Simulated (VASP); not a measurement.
Energy against volume of HgS (zinc blende). All values below come from AM05 GGA, VASP's PBE PAW potentials (set 64) (plane waves; VASP).

```json
[
 {"V (Å³/atom)": "24.210", "E (eV/atom)": "-2.37166"},
 {"V (Å³/atom)": "24.983", "E (eV/atom)": "-2.38612"},
 {"V (Å³/atom)": "25.756", "E (eV/atom)": "-2.39072"},
 {"V (Å³/atom)": "26.528", "E (eV/atom)": "-2.38709"},
 {"V (Å³/atom)": "27.301", "E (eV/atom)": "-2.37659"}
]
```

**Question.** Fit a third-order Birch-Murnaghan equation of state.

**Answer.** 
| Property | Result |
|---|---|
| volume per atom | 25.78 Å^3/atom |
| bulk modulus | 565 kbar |
| pressure derivative of the bulk modulus | 5.03 |
| lattice constant a | 5.908 Å |

Measured: a 5.841 Å at 295 K (computed value off by +1.1 %), as given by Cardona et al., (2009), arXiv:0908.2634. The calculation is for a static lattice, while the measured a holds thermal and zero-point effects, which are part of the difference.

The compound is HgS in the zinc blende structure, metacinnabar; cinnabar is the stable form. It was relaxed first.
